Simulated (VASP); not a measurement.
Write the native input for VASP 6.6.1 that does the following.

```yaml
Task: single point
Functional: PBE
Potentials_or_basis: VASP PAW PBE potentials, release 64 (I, Fe)
Cutoff: 520 eV
k_mesh: 8 × 8 × 4
Occupations: gaussian, width 0.012 eV
Spin: collinear spin, ferromagnetic start
Starting_moments: "[0.0, 0.0, 3.0] μB"
Further_INCAR_settings: ALGO = Normal; EDIFF = 1e-06
```

The structure of FeI2 lies in POSCAR:

```
FeI2
1.0
    4.0400000000      0.0000000000      0.0000000000
   -2.0200000000      3.4987426313      0.0000000000
    0.0000000000      0.0000000000      6.7500000000
I Fe
2 1
Direct
    0.6666666667      0.3333333333      0.7500000000
    0.3333333333      0.6666666667      0.2500000000
    0.0000000000      0.0000000000      0.0000000000
```

These files were run (other wordings do the same):

INCAR

```
ALGO = Normal
EDIFF = 1E-6
ENCUT = 520
GGA = PE
ISIF = 2
ISMEAR = 0
ISPIN = 2
LASPH = True
LCHARG = False
LMAXMIX = 4
LORBIT = 11
LREAL = False
LWAVE = False
MAGMOM = 0 0 3
NELM = 100
PREC = Accurate
SIGMA = 0.012
```

KPOINTS

```
k-points
0
Gamma
  8 8 4
```

Potentials or basis: VASP PAW PBE potentials, release 64 (I, Fe).

Launch:

```console
$ cat potpaw_PBE.64/I/POTCAR potpaw_PBE.64/Fe/POTCAR > POTCAR
$ mpirun -np 1 vasp_std > vasp.out
```

It gave:

```yaml
Pressure: -1.2 GPa
Largest_force: 0.587 eV/Å
Band_gap_on_the_k_mesh: none (metal or under the smearing width)
Net_moment: 4.00 μB per cell
Site_moments: I +0.16; Fe +3.42 μB
Valence_electrons_inside_the_program's_atomic_spheres: I 4.29; Fe 6.57
```

Caveat: the cell's inner coordinates are idealised or old, which leaves forces on the atoms; this functional lacks dispersion, which binds the layers, so the pressure and a relaxed spacing across them are unreliable; semilocal functionals often make such compounds metallic where correlation or magnetic order opens a gap, which also shifts bond lengths.

Run time: 3.9 min on 1 thread of AMD EPYC 7R43 64-Core Processor (Zen 3), on a shared host, peak memory 0.25 GiB.
